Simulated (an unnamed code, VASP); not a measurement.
# AlN in two plane-wave programs

One calculation is typed for both programs; each brings its own data sets. How far apart do they land? The cell is taken from a series of runs on this material, whose earlier steps may have relaxed, scaled, displaced or heated it; both programs get it as it stands.

Calculated with the unnamed code; plane waves, with VASP 6.6.1 beside it; LDA.

**1. Set-up**

The structure is cubic, space group F-43m (No. 216). Conventional cell: a = 4.333 Å, b = 4.333 Å, c = 4.333 Å, α = 90.00°, β = 90.00°, γ = 90.00°. Nearest to Al lie 4 N at 1.88 Å. Nearest to N lie 4 Al at 1.88 Å. Farther neighbours and most contacts between anions are not listed.

As a file:

```cif
data_structure
_symmetry_space_group_name_H-M 'F-43m'
_symmetry_Int_Tables_number 216
_cell_length_a 4.3333
_cell_length_b 4.3333
_cell_length_c 4.3333
_cell_angle_alpha 90.000
_cell_angle_beta 90.000
_cell_angle_gamma 90.000
_cell_volume 81.37
loop_
_atom_site_label
_atom_site_type_symbol
_atom_site_symmetry_multiplicity
_atom_site_Wyckoff_symbol
_atom_site_fract_x
_atom_site_fract_y
_atom_site_fract_z
_atom_site_occupancy
Al1 Al 4 a 0.00000 0.00000 0.00000 1
N1 N 4 c 0.25000 0.25000 0.25000 1
```

**2. VASP: zone-centre phonons, LDA**

Second derivatives magnify differences that forces hide, and they need a tight electronic threshold.

Lines of VASP's logs that name or quote its potential files are left out.

Contents of INCAR:

```
SYSTEM = AlN
PREC = Accurate
ENCUT = 600
EDIFF = 1E-08
NELM = 120
ISMEAR = 0
SIGMA = 0.01
LREAL = .FALSE.
ALGO = Normal
GGA = PW92
NBANDS = 10
LORBIT = 11
LWAVE = .FALSE.
LCHARG = .FALSE.
ISIF = 2
IBRION = 8
LEPSILON = .TRUE.
LASPH = .TRUE.
GGA_COMPAT = .FALSE.
EFERMI = MIDGAP
```

Contents of POSCAR:

```
AlN
1.0
    0.0000000000      2.1666376321      2.1666376321
    2.1666376321      0.0000000000      2.1666376321
    2.1666376321      2.1666376321      0.0000000000
Al N
1 1
Direct
    0.0000000000      0.0000000000      0.0000000000
    0.7500000000      0.7500000000      0.7500000000
```

Contents of KPOINTS:

```
Automatic mesh
0
Gamma
8 8 8
0 0 0
```

PAW data sets: Al and N (LDA family, release 64).

The run is started by

```sh
> mpirun -np 1 vasp_std
```

The program printed:

```text
[banner, memory and clock lines left out]
running    1 mpi-ranks, on    1 nodes
 distrk:  each k-point on    1 cores,    1 groups
 distr:  one band on    1 cores,    1 groups

 POSCAR found type information on POSCAR AlN
 POSCAR found :  2 types and       2 ions
|                                                                             |
|               ----> ADVICE to this user running VASP <----                  |
|                                                                             |
|     You enforced a specific xc type in the INCAR file but a different       |
|     [... a line on the potential file left out ...]
|     I HOPE YOU KNOW WHAT YOU ARE DOING!                                     |
|                                                                             |

 LDA part: xc-table for (Slater(with rela. corr.)+PW92), standard interpolation
 POSCAR, INCAR and KPOINTS ok, starting setup
 FFT: planning ... GRIDC
 FFT: planning ... GRID_SOFT
 FFT: planning ... GRID
 WAVECAR not read
 entering main loop
       N       E                     dE             d eps       ncg     rms          rms(c)
DAV:   1     0.112586613705E+02    0.11259E+02   -0.43743E+03   604   0.759E+02
DAV:   2    -0.182121200423E+02   -0.29471E+02   -0.28594E+02   682   0.142E+02
DAV:   3    -0.189759735076E+02   -0.76385E+00   -0.76302E+00   694   0.221E+01
DAV:   4    -0.189790967501E+02   -0.31232E-02   -0.31231E-02   654   0.169E+00
DAV:   5    -0.189791243642E+02   -0.27614E-04   -0.27614E-04   664   0.150E-01    0.879E+00
DAV:   6    -0.164606217495E+02    0.25185E+01   -0.13274E+01   604   0.194E+01    0.300E+00
DAV:   7    -0.164141570746E+02    0.46465E-01   -0.96188E-02   644   0.274E+00    0.194E+00
DAV:   8    -0.163853467200E+02    0.28810E-01   -0.28245E-02   604   0.163E+00    0.357E-01
DAV:   9    -0.163850477938E+02    0.29893E-03   -0.11243E-03   664   0.229E-01    0.180E-01
DAV:  10    -0.163850682718E+02   -0.20478E-04   -0.54315E-05   630   0.563E-02    0.401E-02
DAV:  11    -0.163850671530E+02    0.11188E-05   -0.12629E-06   648   0.802E-03    0.765E-03
DAV:  12    -0.163850671575E+02   -0.44514E-08   -0.36629E-08   668   0.156E-03
   1 F= -.16385067E+02 E0= -.16385067E+02  d E =0.000000E+00
 Linear response reoptimize wavefunctions to high precision
DAV:   1    -0.163850671533E+02    0.42433E-08   -0.16846E-08   646   0.854E-04
DAV:   2    -0.163850671532E+02    0.50022E-11   -0.89186E-11   330   0.105E-04
 Linear response G [H, r] |phi>, progress :
  Direction:   1
       N       E                     dE             d eps       ncg     rms
RMM:   1    -0.353950413885E+02   -0.35395E+02   -0.35906E+00  1391   0.488E+01
RMM:   2    -0.312040025263E+02    0.41910E+01   -0.12778E+00   936   0.881E+00
RMM:   3    -0.312055503180E+02   -0.15478E-02   -0.12511E-02   943   0.789E-01
RMM:   4    -0.312053448836E+02    0.20543E-03   -0.74755E-04   997   0.955E-02
RMM:   5    -0.312053333969E+02    0.11487E-04   -0.49041E-04  1025   0.153E-02
RMM:   6    -0.312053326888E+02    0.70809E-06   -0.48085E-04  1041   0.502E-03
RMM:   7    -0.312053325478E+02    0.14099E-06   -0.47957E-04  1024   0.361E-03
RMM:   8    -0.312053325179E+02    0.29918E-07   -0.47937E-04   834   0.343E-03
RMM:   9    -0.312053247416E+02    0.77763E-05   -0.40109E-04   732   0.339E-03
RMM:  10    -0.312053203985E+02    0.43431E-05   -0.36397E-04   689   0.338E-03
 Linear response G [H, r] |phi>, progress :
  Direction:   2
       N       E                     dE             d eps       ncg     rms
RMM:   1    -0.330952203630E+02   -0.33095E+02   -0.24992E-01  1387   0.474E+01
RMM:   2    -0.309947663014E+02    0.21005E+01   -0.10870E+00   927   0.826E+00
RMM:   3    -0.309999314682E+02   -0.51652E-02   -0.10159E-02   945   0.749E-01
RMM:   4    -0.309998537301E+02    0.77738E-04   -0.82349E-04   989   0.932E-02
RMM:   5    -0.309998426508E+02    0.11079E-04   -0.58543E-04  1017   0.163E-02
RMM:   6    -0.309998417960E+02    0.85482E-06   -0.57440E-04  1042   0.644E-03
RMM:   7    -0.309998417461E+02    0.49882E-07   -0.57342E-04  1020   0.508E-03
RMM:   8    -0.309998367800E+02    0.49661E-05   -0.52225E-04   830   0.488E-03
RMM:   9    -0.309998326186E+02    0.41614E-05   -0.48399E-04   729   0.487E-03
RMM:  10    -0.309998258204E+02    0.67982E-05   -0.40792E-04   680   0.483E-03
 Linear response G [H, r] |phi>, progress :
  Direction:   3
       N       E                     dE             d eps       ncg     rms
RMM:   1    -0.268356427723E+02   -0.26836E+02    0.82356E+01  1301   0.483E+01
RMM:   2    -0.250487787485E+02    0.17869E+01   -0.11419E+00   927   0.812E+00
RMM:   3    -0.250503961545E+02   -0.16174E-02   -0.97556E-03   934   0.712E-01
RMM:   4    -0.250503865992E+02    0.95553E-05   -0.14845E-04   987   0.875E-02
RMM:   5    -0.250503872440E+02   -0.64482E-06   -0.28952E-05  1005   0.163E-02
RMM:   6    -0.250503873728E+02   -0.12882E-06   -0.27875E-05  1028   0.687E-03
RMM:   7    -0.250503872747E+02    0.98094E-07   -0.26405E-05   948   0.551E-03
RMM:   8    -0.250503874870E+02   -0.21233E-06   -0.27337E-05   779   0.537E-03
RMM:   9    -0.250503874339E+02    0.53193E-07   -0.28081E-05   676   0.527E-03
RMM:  10    -0.250503874384E+02   -0.45624E-08   -0.27192E-05   654   0.526E-03
 Linear response to external field (no local field effect), progress :
  Direction:   1
[...]
change of polarisation eV/A/(eV/A) component  3 :     0.036    -0.034     0.285
 dielectric tensor                  component  3 :     0.323    -0.303     3.532
 Linear response to external field, progress :
  Direction:   1
       N       E                     dE             d eps       ncg     rms          rms(c)
RMM:   1    -0.206887861725E+00   -0.20689E+00   -0.73254E-01  4244   0.209E+00
RMM:   2    -0.211599594458E+00   -0.47117E-02   -0.15002E-03  3039   0.247E-01    0.675E-01
RMM:   3    -0.205044796580E+00    0.65548E-02   -0.32472E-03  2957   0.371E-01    0.396E-01
RMM:   4    -0.211624171094E+00   -0.65794E-02   -0.45552E-03  2988   0.451E-01    0.510E-02
RMM:   5    -0.212730288785E+00   -0.11061E-02   -0.75460E-05  3126   0.712E-02    0.893E-03
RMM:   6    -0.212841460014E+00   -0.11117E-03   -0.55220E-07  3224   0.607E-03    0.385E-03
RMM:   7    -0.212872327834E+00   -0.30868E-04   -0.90734E-08  3201   0.198E-03    0.238E-04
RMM:   8    -0.212874218111E+00   -0.18903E-05   -0.23438E-08  3169   0.242E-04    0.914E-05
RMM:   9    -0.212874049864E+00    0.16825E-06   -0.23481E-08  2459   0.146E-04    0.405E-06
 change of polarisation eV/A/(eV/A) component  1 :     0.398     0.083     0.046
 dielectric tensor                  component  1 :     4.541     0.737     0.412
 Linear response to external field, progress :
  Direction:   2
       N       E                     dE             d eps       ncg     rms          rms(c)
RMM:   1    -0.206885055204E+00   -0.20689E+00   -0.73251E-01  4244   0.209E+00
RMM:   2    -0.211599600906E+00   -0.47145E-02   -0.15010E-03  3040   0.247E-01    0.675E-01
RMM:   3    -0.205044779715E+00    0.65548E-02   -0.32465E-03  2958   0.371E-01    0.396E-01
RMM:   4    -0.211624074717E+00   -0.65793E-02   -0.45537E-03  2989   0.451E-01    0.510E-02
RMM:   5    -0.212730204713E+00   -0.11061E-02   -0.75210E-05  3129   0.711E-02    0.893E-03
RMM:   6    -0.212841357542E+00   -0.11115E-03   -0.51869E-07  3214   0.607E-03    0.386E-03
RMM:   7    -0.212872338732E+00   -0.30981E-04   -0.86899E-08  3200   0.198E-03    0.238E-04
RMM:   8    -0.212874217904E+00   -0.18792E-05   -0.22405E-08  3152   0.242E-04    0.926E-05
RMM:   9    -0.212874067831E+00    0.15007E-06   -0.22797E-08  2476   0.146E-04    0.403E-06
 change of polarisation eV/A/(eV/A) component  2 :     0.074     0.398     0.049
 dielectric tensor                  component  2 :     0.659     4.541     0.432
 Linear response to external field, progress :
  Direction:   3
       N       E                     dE             d eps       ncg     rms          rms(c)
RMM:   1    -0.206922634888E+00   -0.20692E+00   -0.73288E-01  4241   0.209E+00
RMM:   2    -0.211599574507E+00   -0.46769E-02   -0.14988E-03  3039   0.246E-01    0.675E-01
RMM:   3    -0.205044793506E+00    0.65548E-02   -0.32473E-03  2957   0.371E-01    0.396E-01
RMM:   4    -0.211624120146E+00   -0.65793E-02   -0.45550E-03  2988   0.451E-01    0.510E-02
RMM:   5    -0.212730210928E+00   -0.11061E-02   -0.75436E-05  3128   0.712E-02    0.893E-03
RMM:   6    -0.212841359331E+00   -0.11115E-03   -0.55212E-07  3219   0.607E-03    0.386E-03
RMM:   7    -0.212872335029E+00   -0.30976E-04   -0.90753E-08  3198   0.198E-03    0.238E-04
RMM:   8    -0.212874214985E+00   -0.18800E-05   -0.23078E-08  3158   0.242E-04    0.929E-05
RMM:   9    -0.212874068253E+00    0.14673E-06   -0.23133E-08  2465   0.147E-04    0.402E-06
 change of polarisation eV/A/(eV/A) component  3 :     0.058     0.071     0.398
 dielectric tensor                  component  3 :     0.514     0.636     4.541
 Linear response DOF=           2
 Linear response progress:
  Degree of freedom:   1/  2
       N       E                     dE             d eps       ncg     rms          rms(c)
RMM:   1    -0.599378598893E-02   -0.59938E-02   -0.37041E-03  4411   0.684E-01
RMM:   2    -0.547361113206E-02    0.52017E-03   -0.22349E-04  2932   0.114E-01    0.905E-02
RMM:   3    -0.537497062927E-02    0.98641E-04   -0.76505E-05  3036   0.508E-02    0.488E-02
RMM:   4    -0.539047845025E-02   -0.15508E-04   -0.67793E-05  3044   0.478E-02    0.777E-03
RMM:   5    -0.538878548880E-02    0.16930E-05    0.19520E-07  3077   0.709E-03    0.729E-04
RMM:   6    -0.538797876402E-02    0.80672E-06   -0.62664E-08  3087   0.641E-04    0.320E-04
RMM:   7    -0.538705695176E-02    0.92181E-06   -0.43942E-08  3132   0.418E-04    0.269E-05
RMM:   8    -0.538704977497E-02    0.71768E-08    0.17007E-07  3222   0.893E-05    0.104E-05
RMM:   9    -0.538704512223E-02    0.46527E-08    0.14737E-07  3331   0.657E-05    0.752E-07
RMM:  10    -0.538704621204E-02   -0.10898E-08    0.13625E-07  2507   0.584E-05    0.369E-07
RMM:  11    -0.538704586653E-02    0.34552E-09    0.13221E-07  1871   0.582E-05    0.502E-08
 first order change of Fermi-energy   0.12374E-01
 force on displaced ion       1 direction 1 : -15.493  -0.000  -0.000
 Born effective charge ion    1 direction 1 :   2.529   0.000   0.000
 Linear response progress:
  Degree of freedom:   2/  2
       N       E                     dE             d eps       ncg     rms          rms(c)
RMM:   1    -0.231872155558E+00   -0.23187E+00    0.20399E-01  3610   0.326E+00
RMM:   2    -0.232412437166E+00   -0.54028E-03   -0.19745E-03  2960   0.380E-01    0.183E-01
RMM:   3    -0.233234103826E+00   -0.82167E-03   -0.70783E-04  2786   0.181E-01    0.905E-02
RMM:   4    -0.235057029822E+00   -0.18229E-02   -0.61725E-04  2807   0.166E-01    0.214E-02
RMM:   5    -0.235073263081E+00   -0.16233E-04   -0.17768E-05  3176   0.319E-02    0.186E-03
RMM:   6    -0.235091248054E+00   -0.17985E-04   -0.36383E-07  3233   0.307E-03    0.818E-04
RMM:   7    -0.235091475662E+00   -0.22761E-06   -0.25147E-07  3236   0.857E-04    0.631E-05
RMM:   8    -0.235090312941E+00    0.11627E-05   -0.17536E-07  3312   0.370E-04    0.269E-05
RMM:   9    -0.235090296581E+00    0.16360E-07   -0.17714E-07  3429   0.309E-04    0.229E-06
RMM:  10    -0.235090339507E+00   -0.42925E-07   -0.17941E-07  3354   0.291E-04    0.117E-06
RMM:  11    -0.235090336416E+00    0.30905E-08   -0.16386E-07  2624   0.289E-04    0.245E-07
RMM:  12    -0.235090335031E+00    0.13849E-08   -0.13998E-07  1927   0.288E-04    0.120E-07
RMM:  13    -0.235090334874E+00    0.15780E-09   -0.16582E-07  1581   0.288E-04    0.775E-08
 first order change of Fermi-energy  -0.12024E-01
 force on displaced ion       2 direction 1 : -15.493  -0.000  -0.000
 Born effective charge ion    2 direction 1 :  -2.533   0.000   0.000
 Born effective charges drift removed
 Linear response finished
```

From OUTCAR (step 2):

```text
ion  position               nearest neighbor table
   1  0.000  0.000  0.000-   2 1.88   2 1.88   2 1.88   2 1.88
   2  0.750  0.750  0.750-   1 1.88   1 1.88   1 1.88   1 1.88

  LATTYP: Found a face centered cubic cell.
 ALAT       =     4.3332752642

 Subroutine GETGRP returns: Found 24 space group operations
 (whereof 24 operations were pure point group operations)

The static configuration has the point symmetry T_d .

 Found     29 irreducible k-points:

   k-points           NKPTS =     29   k-points in BZ     NKDIM =     29   number of bands    NBANDS=     10

   dimension x,y,z NGX =    24 NGY =   24 NGZ =   24
   dimension x,y,z NGXF=    48 NGYF=   48 NGZF=   48

   ENCUT  =  600.0 eV  44.10 Ry    6.64 a.u.   6.12  6.12  6.12*2*pi/ulx,y,z

   NELECT =       8.0000    total number of electrons

 k-points in reciprocal lattice and weights: Automatic mesh
   0.00000000  0.00000000  0.00000000       0.002
   0.12500000  0.00000000  0.00000000       0.016
   0.25000000  0.00000000  0.00000000       0.016
   0.37500000  0.00000000  0.00000000       0.016
   0.50000000  0.00000000  0.00000000       0.008
   0.12500000  0.12500000  0.00000000       0.012
   0.25000000  0.12500000  0.00000000       0.047
   0.37500000  0.12500000  0.00000000       0.047
   0.50000000  0.12500000  0.00000000       0.047
[...]
-0.37500000  0.50000000  0.12500000       0.023
  -0.25000000  0.50000000  0.25000000       0.012

 average (electrostatic) potential at core
       1 -69.5948       2 -59.6389

  Total        0.2123434      0.2123434      0.2123434     -0.0000000     -0.0000000     -0.0000000
  in kB       16.7247798     16.7247798     16.7247798     -0.0000000     -0.0000000     -0.0000000
  external PRESSURE =      16.7247798 kB  Pullay stress =       0.0000000 kB

  energy-cutoff  :      600.00
  volume of cell :       20.34
      direct lattice vectors                 reciprocal lattice vectors
     0.000000000  2.166637632  2.166637632    -0.230772323  0.230772323  0.230772323
     2.166637632  0.000000000  2.166637632     0.230772323 -0.230772323  0.230772323
     2.166637632  2.166637632  0.000000000     0.230772323  0.230772323 -0.230772323

 POSITION                                       TOTAL-FORCE (eV/Angst)
 -----------------------------------------------------------------------------------
      0.00000      0.00000      0.00000        -0.000000     -0.000000     -0.000000
      3.24996      3.24996      3.24996         0.000000      0.000000      0.000000
 -----------------------------------------------------------------------------------
    total drift:                                0.000000      0.000000      0.000000

 MACROSCOPIC STATIC DIELECTRIC TENSOR (including local field effects in DFT)
 ------------------------------------------------------
           4.540518     0.000000     0.000000
          -0.000000     4.540518     0.000000
           0.000000     0.000000     4.540518
 ------------------------------------------------------

 PIEZOELECTRIC TENSOR (including local field effects)  for field in x, y, z        (C/m^2)
          XX          YY          ZZ          XY          YZ          ZX
  --------------------------------------------------------------------------------
  x     0.00000     0.00000     0.00000     0.00000     0.60734     0.00000
  y     0.00000     0.00000    -0.00000     0.00000     0.00000     0.60734
  z    -0.00000     0.00000     0.00000     0.60734     0.00000     0.00000

 BORN EFFECTIVE CHARGES (including local field effects) (in |e|, cummulative output)
 ---------------------------------------------------------------------------------
 ion    1
    1     2.53103     0.00000     0.00000
    2    -0.00000     2.53103    -0.00000
    3     0.00000    -0.00000     2.53103
 ion    2
    1    -2.53103     0.00000    -0.00000
    2     0.00000    -2.53103     0.00000
    3    -0.00000     0.00000    -2.53103

 Eigenvectors and eigenvalues of the dynamical matrix
 ----------------------------------------------------

   1 f  =   20.267678 THz   127.345575 2PiTHz  676.056956 cm-1    83.820342 meV
             X         Y         Z           dx          dy          dz
      0.000000  0.000000  0.000000    -0.000000   -0.584500    0.000000
      3.249956  3.249956  3.249956     0.000000    0.811393    0.000000

   2 f  =   20.267678 THz   127.345575 2PiTHz  676.056956 cm-1    83.820342 meV
             X         Y         Z           dx          dy          dz
      0.000000  0.000000  0.000000     0.000000    0.000000   -0.584500
      3.249956  3.249956  3.249956     0.000000   -0.000000    0.811393

   3 f  =   20.267678 THz   127.345575 2PiTHz  676.056956 cm-1    83.820342 meV
             X         Y         Z           dx          dy          dz
      0.000000  0.000000  0.000000     0.584500   -0.000000    0.000000
      3.249956  3.249956  3.249956    -0.811393    0.000000   -0.000000

   4 f/i=    0.000060 THz     0.000379 2PiTHz    0.002013 cm-1     0.000250 meV
             X         Y         Z           dx          dy          dz
      0.000000  0.000000  0.000000    -0.002228    0.375892    0.719069
      3.249956  3.249956  3.249956    -0.001605    0.270780    0.517993

   5 f/i=    0.000060 THz     0.000379 2PiTHz    0.002013 cm-1     0.000250 meV
             X         Y         Z           dx          dy          dz
      0.000000  0.000000  0.000000    -0.780976   -0.196024    0.100051
      3.249956  3.249956  3.249956    -0.562589   -0.141209    0.072074

   6 f/i=    0.000060 THz     0.000379 2PiTHz    0.002013 cm-1     0.000250 meV
             X         Y         Z           dx          dy          dz
      0.000000  0.000000  0.000000     0.220070   -0.691838    0.362339
      3.249956  3.249956  3.249956     0.158531   -0.498376    0.261017

 MACROSCOPIC STATIC DIELECTRIC TENSOR IONIC CONTRIBUTION
 ------------------------------------------------------
           3.678249    -0.000000     0.000000
          -0.000000     3.678249    -0.000000
           0.000000    -0.000000     3.678249
 ------------------------------------------------------

 ELASTIC MODULI CONTR FROM IONIC RELAXATION (kBar)
 Direction    XX          YY          ZZ          XY          YZ          ZX
 --------------------------------------------------------------------------------
 XX          -0.0000     -0.0000     -0.0000     -0.0000     -0.0000     -0.0000
 YY          -0.0000     -0.0000     -0.0000     -0.0000     -0.0000     -0.0000
 ZZ          -0.0000     -0.0000     -0.0000     -0.0000     -0.0000     -0.0000
 XY          -0.0000     -0.0000     -0.0000   -473.7556      0.0000      0.0000
 YZ          -0.0000     -0.0000     -0.0000      0.0000   -473.7556      0.0000
 ZX          -0.0000     -0.0000     -0.0000      0.0000      0.0000   -473.7556
 --------------------------------------------------------------------------------

 PIEZOELECTRIC TENSOR IONIC CONTR  for field in x, y, z        (C/m^2)
          XX          YY          ZZ          XY          YZ          ZX
  --------------------------------------------------------------------------------
  x    -0.00000    -0.00000    -0.00000    -0.00000    -1.24214     0.00000
  y    -0.00000    -0.00000    -0.00000     0.00000     0.00000    -1.24214
  z    -0.00000    -0.00000    -0.00000    -1.24214    -0.00000     0.00000
```

[end of part 1 of 2]

[Lines on the potential files, build, host, timing and source positions are cut from VASP's logs without a mark.]

[Logs are printed without paths, hosts, clocks, repeated set-up lines and the standing remarks that a program may print on its own settings, such as how far it seeks lower states.]

[Hosts, paths, dates, database ids (printed as entryN), source tags and the programs' standing remarks are cut or masked in the printed files.]

[VASP runs that did not converge can be left out without a line of their own.]
